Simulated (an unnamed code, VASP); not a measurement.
## CuF2 (CuF2 monolayer) in two plane-wave programs

Aim: how closely do two programs agree when they are given the same cell, functional and k mesh? The cell is taken from a series of runs on this material, whose earlier steps may have relaxed, scaled, displaced or heated it; both programs get it as it stands.

Method: plane waves, with VASP 6.6.1 beside it; r2SCAN, DFT+U, in the unnamed code.

### 1. Set-up

The cell holds 9 atoms: 3 Cu and 6 F. Cell: a = 3.733 Å, b = 11.198 Å, c = 15.000 Å, α = 90.0°, β = 90.0°, γ = 90.0°. It derives from CuF2. One layer cut from the bulk crystal, unrelaxed. Vacuum lies along c.

### 2. The unnamed code: single point, r2SCAN, DFT+U

The unnamed code runs on its default PAW (the set named soft_2) files.

With cell and atoms fixed, the geometry can't cause a difference; cores, projectors, grids and the points listed under the comparison can.

File input.yaml:

```yaml
crystal:
  lattice:
    - [3.732798, 0.0, 0.0]
    - [0.0, 11.198394, 0.0]
    - [0.0, 0.0, 15.0]
  atoms:
    - { symbol: Cu, position: [0.0, 0.0, 0.5], spin: 1.0 }
    - { symbol: Cu, position: [0.0, 0.333333333, 0.5], spin: 1.0 }
    - { symbol: Cu, position: [0.0, 0.666666667, 0.5], spin: 1.0 }
    - { symbol: F, position: [0.5, 0.0, 0.5] }
    - { symbol: F, position: [0.5, 0.333333333, 0.5] }
    - { symbol: F, position: [0.5, 0.666666667, 0.5] }
    - { symbol: F, position: [0.0, 0.166666667, 0.5] }
    - { symbol: F, position: [0.0, 0.5, 0.5] }
    - { symbol: F, position: [0.0, 0.833333333, 0.5] }
magnetization:
  spin_polarized: true
kpoints:
  mp_grid: { grid: [7, 3, 1] }
hamiltonian:
  xc: r2scan
  hubbard:
    sites:
      - { species: Cu, l: d, u_eff: 3.9 }
      - { site: 0, l: d, u_eff: 3.9, starting_ns: [{ spin: up, occupation_matrix: cu1_major }, { spin: down, occupation_matrix: cu1_minor }] }
      - { site: 1, l: d, u_eff: 3.9, starting_ns: [{ spin: up, occupation_matrix: cu1_major }, { spin: down, occupation_matrix: cu1_minor }] }
      - { site: 2, l: d, u_eff: 3.9, starting_ns: [{ spin: up, occupation_matrix: cu1_major }, { spin: down, occupation_matrix: cu1_minor }] }
    projectors: ortho-atomic
    occupation_matrices:
      cu1_major:
        matrix:
          - [0.983, 0.0, 0.0, 0.0, 0.0]
          - [0.0, 0.994, 0.0, 0.0, 0.0]
          - [0.0, 0.0, 0.994, 0.0, 0.0]
          - [0.0, 0.0, 0.0, 0.99, 0.0]
          - [0.0, 0.0, 0.0, 0.0, 0.993]
      cu1_minor:
        matrix:
          - [0.98, 0.0, 0.0, 0.0, 0.0]
          - [0.0, 0.995, 0.0, 0.0, 0.0]
          - [0.0, 0.0, 0.995, 0.0, 0.0]
          - [0.0, 0.0, 0.0, 0.201, 0.0]
          - [0.0, 0.0, 0.0, 0.0, 0.993]
scf:
  occupations: { method: fermi_dirac, width: 0.03 }
output:
  eigenvalues: true
```

Started as:

```bash
$ dft run input.yaml --threads 4 --pin off --max-ram 8192MiB --backend cpu --events-out ev --progress --plain --runs-dir out
```

Numbers of over 12 decimals in the logs are rounded to 6 here.

What it wrote:

```text
Engine: dft, aarch64-unknown-linux-gnu
Pseudopotentials: kind: paw
Pseudopotential: Cu, paw, valence charge 19, recommended cutoff 500 eV (meta_gga), Cu.paw
Pseudopotential: F, paw, valence charge 7, recommended cutoff 500 eV (meta_gga), F.paw
Functional definition: r2SCAN
  parameter k0 = 0.174
  parameter k1 = 0.065
  parameter a1 = 4.9479
  exchange = r2scan_x(k0 = k0, k1 = k1, a1 = a1)
  correlation = r2scan_c
Crystal: 9 atoms, lattice volume = 627.020 Å³
Basis set: ecut = 500 eV, 15951 PW (Γ), exchange–correlation on 120×360×480 points (64 copies of the dense FFT grid, shifted against one another)
Bands: 62, of which v1, the nominal top of the filled ones, is band 50 counted from 1 (49 counted from 0)
Symmetry: 24 space group operations
Space group: P4/mmm (ITA 123), of the structure as read, at distance tolerance 8.6e-5 Å
Magnetic group: BNS 123.339 (UNI 999), of the structure as read, at distance tolerance 8.6e-5 Å
k-points: 8 of 21
Non-local potential: Cu, projectors of the file, l = 0: 3, l = 1: 2, l = 2: 3, l = 3: 1
Non-local potential: F, projectors of the file, l = 0: 2, l = 1: 2, l = 2: 1
PAW form: soft (Blöchl's): semilocal exchange-correlation on the pseudo side does not see the compensation charge
PAW frozen core: Cu, regenerated for the run's functional (the file was generated under x = pbe(κ = 0.804, μ = 0.219515), c = pbe(β = 0.066725))
PAW frozen core: F, regenerated for the run's functional (the file was generated under x = pbe(κ = 0.804, μ = 0.219515), c = pbe(β = 0.066725))
PAW one-centre angular grid: Cu, 590 points (default); XC on 160 Gauss nodes
PAW one-centre angular grid: F, 302 points (default); XC on 160 Gauss nodes
Initial density: superposition of atomic densities (neutral atoms: chi_scale 0, normalization atom)
Starting moments: Σ|m| = 3 μB on 3 of 9 sites
Initial wavefunctions: pseudopotential atomic-orbital guess
Functional: x = r2scan, c = r2scan; τ floored in thin density (d = 2e-4 eV/Å³)
SCF iter   1: F=—  HF=-24756.577989 eV  |F-HF|=—  |Δ(HF+E_count)|=         —  Δρ=4.61e-2 (↑3.82e-2 ↓4.61e-2)  dr2=3.52e1  dr2_τ=3.55e-1  dr2_m=8.19e-1  M=3.000 μB ∫|m|=3.214 μB  β_m=1.00  ethr=3.10e-3  ⟨swp⟩=6.6  Hψ=3864  notcnv=0  defer=7
preconditioner: auto → Resta (q_TF=auto, 2.006 Å⁻¹)  ε∞=2.1  [insulator: Δε(μ)=1.924 eV  Ē_g=11.280 eV  σ=0.030 eV  W_gap=1.00  n_scr=80 (ndim 8)  ℏωp=11.8 eV  f_vac=0.768  D(μ)=0.00/eV (n_scr^D=0)  ε∞_Penn≈2.1  vacuum switching on, ρ_ref=9.2e-3 e/Å³]
spin=Collinear: Resta preconditioning applied to the charge; magnetization (m = ρ↑ − ρ↓) channel mixes plain (no charge-response kernel on spin).
SCF iter   2: F=—  HF=-24747.891669 eV  |F-HF|=—  |Δ(HF+E_count)|=    8.69e0  Δρ=1.45e-2 (↑1.45e-2 ↓1.26e-2)  dr2=4.41e0  dr2_τ=5.42e-2  dr2_m=2.82e-2  M=3.000 μB ∫|m|=3.209 μB  β_m=0.30  ethr=3.10e-3  ⟨swp⟩=3.3  Hψ=2161  notcnv=0  defer=98  κ⁻¹=1.0e0(r=1)
SCF iter   3: F=—  HF=-24747.254404 eV  |F-HF|=—  |Δ(HF+E_count)|=   6.37e-1  Δρ=9.09e-3 (↑8.58e-3 ↓9.09e-3)  dr2=9.28e-1  dr2_τ=2.11e-2  dr2_m=4.64e-2  M=3.000 μB ∫|m|=3.186 μB  β_m=0.30  ethr=3.10e-3  ⟨swp⟩=2.3  Hψ=1754  notcnv=0  defer=92  κ⁻¹=2.2e-2(r=2)
SCF iter   4: F=—  HF=-24747.377425 eV  |F-HF|=—  |Δ(HF+E_count)|=   1.23e-1  Δρ=5.65e-3 (↑4.47e-3 ↓5.65e-3)  dr2=2.26e-1  dr2_τ=7.18e-3  dr2_m=3.31e-2  M=3.000 μB ∫|m|=3.181 μB  β_m=0.30  ethr=9.37e-4  ⟨swp⟩=3.1  Hψ=1874  notcnv=0  defer=86  κ⁻¹=5.8e-3(r=3)
SCF iter   5: F=—  HF=-24747.530023 eV  |F-HF|=—  |Δ(HF+E_count)|=   1.53e-1  Δρ=2.72e-3 (↑1.60e-3 ↓2.72e-3)  dr2=1.03e-2  dr2_τ=7.56e-4  dr2_m=2.46e-2  M=3.000 μB ∫|m|=3.176 μB  β_m=0.30  ethr=2.28e-4  ⟨swp⟩=2.8  Hψ=1665  notcnv=0  defer=86  κ⁻¹=6.5e-6(r=4)
SCF iter   6: F=—  HF=-24747.612806 eV  |F-HF|=—  |Δ(HF+E_count)|=   8.28e-2  Δρ=1.71e-3 (↑1.71e-3 ↓1.40e-3)  dr2=3.99e-3  dr2_τ=2.98e-4  dr2_m=1.27e-2  M=3.000 μB ∫|m|=3.176 μB  β_m=0.30  ethr=1.04e-5  ⟨swp⟩=2.7  Hψ=2096  notcnv=0  defer=98  κ⁻¹=1.9e-6(r=5)
SCF iter   7: F=—  HF=-24747.650630 eV  |F-HF|=—  |Δ(HF+E_count)|=   3.78e-2  Δρ=1.27e-3 (↑1.27e-3 ↓9.58e-4)  dr2=3.79e-4  dr2_τ=1.66e-4  dr2_m=7.08e-3  M=3.000 μB ∫|m|=3.176 μB  β_m=1.20  ethr=4.04e-6  ⟨swp⟩=2.0  Hψ=1764  notcnv=0  defer=98
Mixer restart at iter 7: flushing history
spin-set hold released at iteration 7 (site moments contracting): the magnetisation degrees of freedom join the quasi-Newton model from the next iteration; the mixer history was flushed
SCF iter   8: F=—  HF=-24747.673830 eV  |F-HF|=—  |Δ(HF+E_count)|=   2.32e-2  Δρ=1.97e-4 (↑1.15e-4 ↓1.97e-4)  dr2=1.20e-4  dr2_τ=1.23e-5  dr2_m=7.46e-5  M=3.000 μB ∫|m|=3.183 μB  β_m=1.20  ethr=3.83e-7  ⟨swp⟩=2.9  Hψ=1912  notcnv=0  defer=98  κ⁻¹=1.0e0(r=1)
SCF iter   9: F=—  HF=-24747.682590 eV  |F-HF|=—  |Δ(HF+E_count)|=   8.76e-3  Δρ=1.28e-4 (↑1.28e-4 ↓9.79e-5)  dr2=1.26e-4  dr2_τ=1.63e-6  dr2_m=5.73e-6  M=3.000 μB ∫|m|=3.184 μB  β_m=1.20  ethr=1.21e-7  ⟨swp⟩=2.0  Hψ=1788  notcnv=0  defer=98  κ⁻¹=1.1e-2(r=2)
SCF iter  10: F=—  HF=-24747.688144 eV  |F-HF|=—  |Δ(HF+E_count)|=   5.55e-3  Δρ=9.19e-5 (↑9.19e-5 ↓8.22e-5)  dr2=8.34e-5  dr2_τ=8.83e-7  dr2_m=7.79e-7  M=3.000 μB ∫|m|=3.184 μB  β_m=1.20  ethr=1.21e-7  ⟨swp⟩=2.0  Hψ=1786  notcnv=0  defer=98  κ⁻¹=1.3e-3(r=3)
SCF iter  11: F=—  HF=-24747.692795 eV  |F-HF|=—  |Δ(HF+E_count)|=   4.65e-3  Δρ=3.60e-5 (↑3.60e-5 ↓3.18e-5)  dr2=1.57e-5  dr2_τ=1.36e-7  dr2_m=4.69e-7  M=3.000 μB ∫|m|=3.184 μB  β_m=1.20  ethr=8.42e-8  ⟨swp⟩=2.7  Hψ=1855  notcnv=0  defer=98  κ⁻¹=2.4e-4(r=4)
SCF iter  12: F=—  HF=-24747.692908 eV  |F-HF|=—  |Δ(HF+E_count)|=   1.13e-4  Δρ=1.13e-5 (↑9.93e-6 ↓1.13e-5)  dr2=2.01e-6  dr2_τ=1.36e-8  dr2_m=2.05e-8  M=3.000 μB ∫|m|=3.184 μB  β_m=1.20  ethr=1.58e-8  ⟨swp⟩=2.0  Hψ=1702  notcnv=0  defer=98  κ⁻¹=1.3e-4(r=5)
SCF iter  13: F=—  HF=-24747.692912 eV  |F-HF|=—  |Δ(HF+E_count)|=   3.56e-6  Δρ=4.17e-6 (↑3.70e-6 ↓4.17e-6)  dr2=1.39e-7  dr2_τ=3.31e-9  dr2_m=2.38e-9  M=3.000 μB ∫|m|=3.184 μB  β_m=1.20  ethr=2.03e-9  ⟨swp⟩=2.0  Hψ=1689  notcnv=0  defer=98  κ⁻¹=2.5e-5(r=6)
SCF iter  14: F=—  HF=-24747.692911 eV  |F-HF|=—  |Δ(HF+E_count)|=   3.14e-7  Δρ=1.74e-6 (↑1.62e-6 ↓1.74e-6)  dr2=2.77e-8  dr2_τ=4.67e-10  dr2_m=4.49e-10  M=3.000 μB ∫|m|=3.184 μB  β_m=1.20  ethr=1.01e-10  ⟨swp⟩=11.7  Hψ=4225  notcnv=0  κ⁻¹=2.7e-6(r=7)
SCF iter  15: F=—  HF=-24747.692912 eV  |F-HF|=—  |Δ(HF+E_count)|=   4.02e-7  Δρ=1.09e-6 (↑8.94e-7 ↓1.09e-6)  dr2=1.03e-8  dr2_τ=1.58e-10  dr2_m=2.21e-10  M=3.000 μB ∫|m|=3.184 μB  β_m=1.20  ethr=2.80e-11  ⟨swp⟩=5.4  Hψ=2745  notcnv=0  κ⁻¹=4.0e-7(r=8)
SCF iter  16: F=-24747.692912 eV  HF=-24747.692912 eV  |F-HF|=2.41e-9  |Δ(HF+E_count)|=   4.96e-7  Δρ=1.61e-7 (↑1.26e-7 ↓1.61e-7)  dr2=2.42e-10  dr2_τ=6.03e-12  dr2_m=2.52e-11  M=3.000 μB ∫|m|=3.184 μB  ethr=1.04e-11  ⟨swp⟩=6.1  Hψ=3310  notcnv=0
SCF 1 converged in 16 iterations: F = -24747.692912 eV  dr2 = 2.42e-10
  greatest PAW one-centre occupation: 1.000 electrons in one spin orbital (limit 2), on the Cu atom at site 2 (counted from 0), in its partial waves of l = 0
this state was not tested for a lower state beside it, because the mixer in use, unlike msr1, does not test its closes by its own steps (another_mixer; see scf.mixing.algorithm and scf.lower_state_search)
SCF converged after 16 iterations
Magnetization: 3.0000 μB (51.0000 up, 48.0000 down)
Absolute magnetization: 3.1336 μB (∫|ρ↑−ρ↓|, with the PAW one-centre terms)
Spin contamination: 0.0036 ħ² per cell (⟨S²⟩ above its minimum at these occupations)
Per-site moments (μB) at R_I (Å): [(0.825916, 0.769890), (0.825916, 0.769890), (0.825916, 0.769890), (0.078747, 0.769890), (0.078747, 0.769890), (0.078747, 0.769890), (0.078749, 0.769890), (0.078749, 0.769890), (0.078749, 0.769890)]
Free energy (F): -24747.692912 eV
Harris-Foulkes:  -24747.692912 eV  (|F-HF|=2.41e-9)
Internal energy: -24747.692912 eV  (E = F + TS)
E sigma→0 (E₀):  -24747.692912 eV
Fermi energy:    -4.103012 eV
--- Per-component energies (eV) ---
  E_band       = -2978.732850
  E_kinetic    = 2124.797297
  E_local      = -62680.025005  (includes V_loc(G=0)·N_el)
  E_nonlocal   = 1610.972858
  E_hartree    = 29421.859468
  E_xc         = -717.641481
  E_vxc        = -1056.563088  (∫ρ·V_xc dr)
  E_hubbard    = 1.417108  (on-site DFT+U / exact-exchange correction)
  E_vhub       = -50.506708  (the Hubbard potential's part of the band-sum identity)
  E_paw        = -6233.164111  (= ΣΔE_a)
  E_vpaw       = -1847.818148  (= ΣTr[D̂ρ^β])
  E_aug_tail   = 0.006204  (compensation charges beyond the density's cutoff)
  E_vtau       = 76.687040  (kinetic-family band-sum trace: ∫τ·v_τ [+ j·A + Jᵃ·Aᵃ] dr)
  E_ewald      = 11725.176422
  E_core_change = -1.091673  (= ΣΔE_core)
  E_smearing   = -0.000000  (= −TS)
  E_closure    = 0.000000  (closes the sum)
  Σ components = -24747.692912   (vs F -24747.692912, Δ=0.00e0)
--- Specified on-site occupations, and those of the state reported ---
  electrons in the specified blocks: 27.3540 specified, 27.3543 found
  site 0 (l=d) ↑: largest change of an orbital's occupation 0.0002; electrons 4.9540 specified, 4.9537 found; spectral distance 0.0003
  site 1 (l=d) ↑: largest change of an orbital's occupation 0.0002; electrons 4.9540 specified, 4.9537 found; spectral distance 0.0003
  site 2 (l=d) ↑: largest change of an orbital's occupation 0.0002; electrons 4.9540 specified, 4.9537 found; spectral distance 0.0003
  site 2 (l=d) ↓: largest change of an orbital's occupation 0.0002; electrons 4.1640 specified, 4.1644 found; spectral distance 0.0003
  site 0 (l=d) ↓: largest change of an orbital's occupation 0.0002; electrons 4.1640 specified, 4.1644 found; spectral distance 0.0003
  site 1 (l=d) ↓: largest change of an orbital's occupation 0.0002; electrons 4.1640 specified, 4.1644 found; spectral distance 0.0003
--- Band table (eV; the first three rows and the last of 16) ---
  k-point 0 ↑: bands = [... 46 lower, -6.9648, -6.7594, -6.7594, -6.6358, -6.6358, -0.0756, 1.5776, 1.5776, ... 8 higher]
  k-point 1 ↑: bands = [... 46 lower, -6.9819, -6.9109, -6.7790, -6.6063, -6.5456, 0.1395, 0.7334, 1.8086, ... 8 higher]
  k-point 2 ↑: bands = [... 46 lower, -6.8786, -6.7532, -6.7532, -6.4727, -6.4727, 0.2751, 1.8158, 1.8158, ... 8 higher]
  k-point 7 ↓: bands = [... 46 lower, -6.2673, -6.1709, -2.2441, -1.6682, -0.7759, 2.6762, 3.0426, 3.0988, ... 8 higher]
Occupation matrices written to <dir>
```

Run time: 39 s. Hardware: 4 threads of Arm Neoverse V2, shared host; peak memory 3 GiB.

[end of part 1 of 2]

[Lines on the potential files, build, host, timing and source positions are cut from VASP's logs without a mark.]

[Logs are printed without paths, hosts, clocks, repeated set-up lines and the standing remarks that a program may print on its own settings, such as how far it seeks lower states.]

[Hosts, paths, dates, database ids (printed as entryN), source tags and the programs' standing remarks are cut or masked in the printed files.]

[VASP runs that did not converge can be left out without a line of their own.]
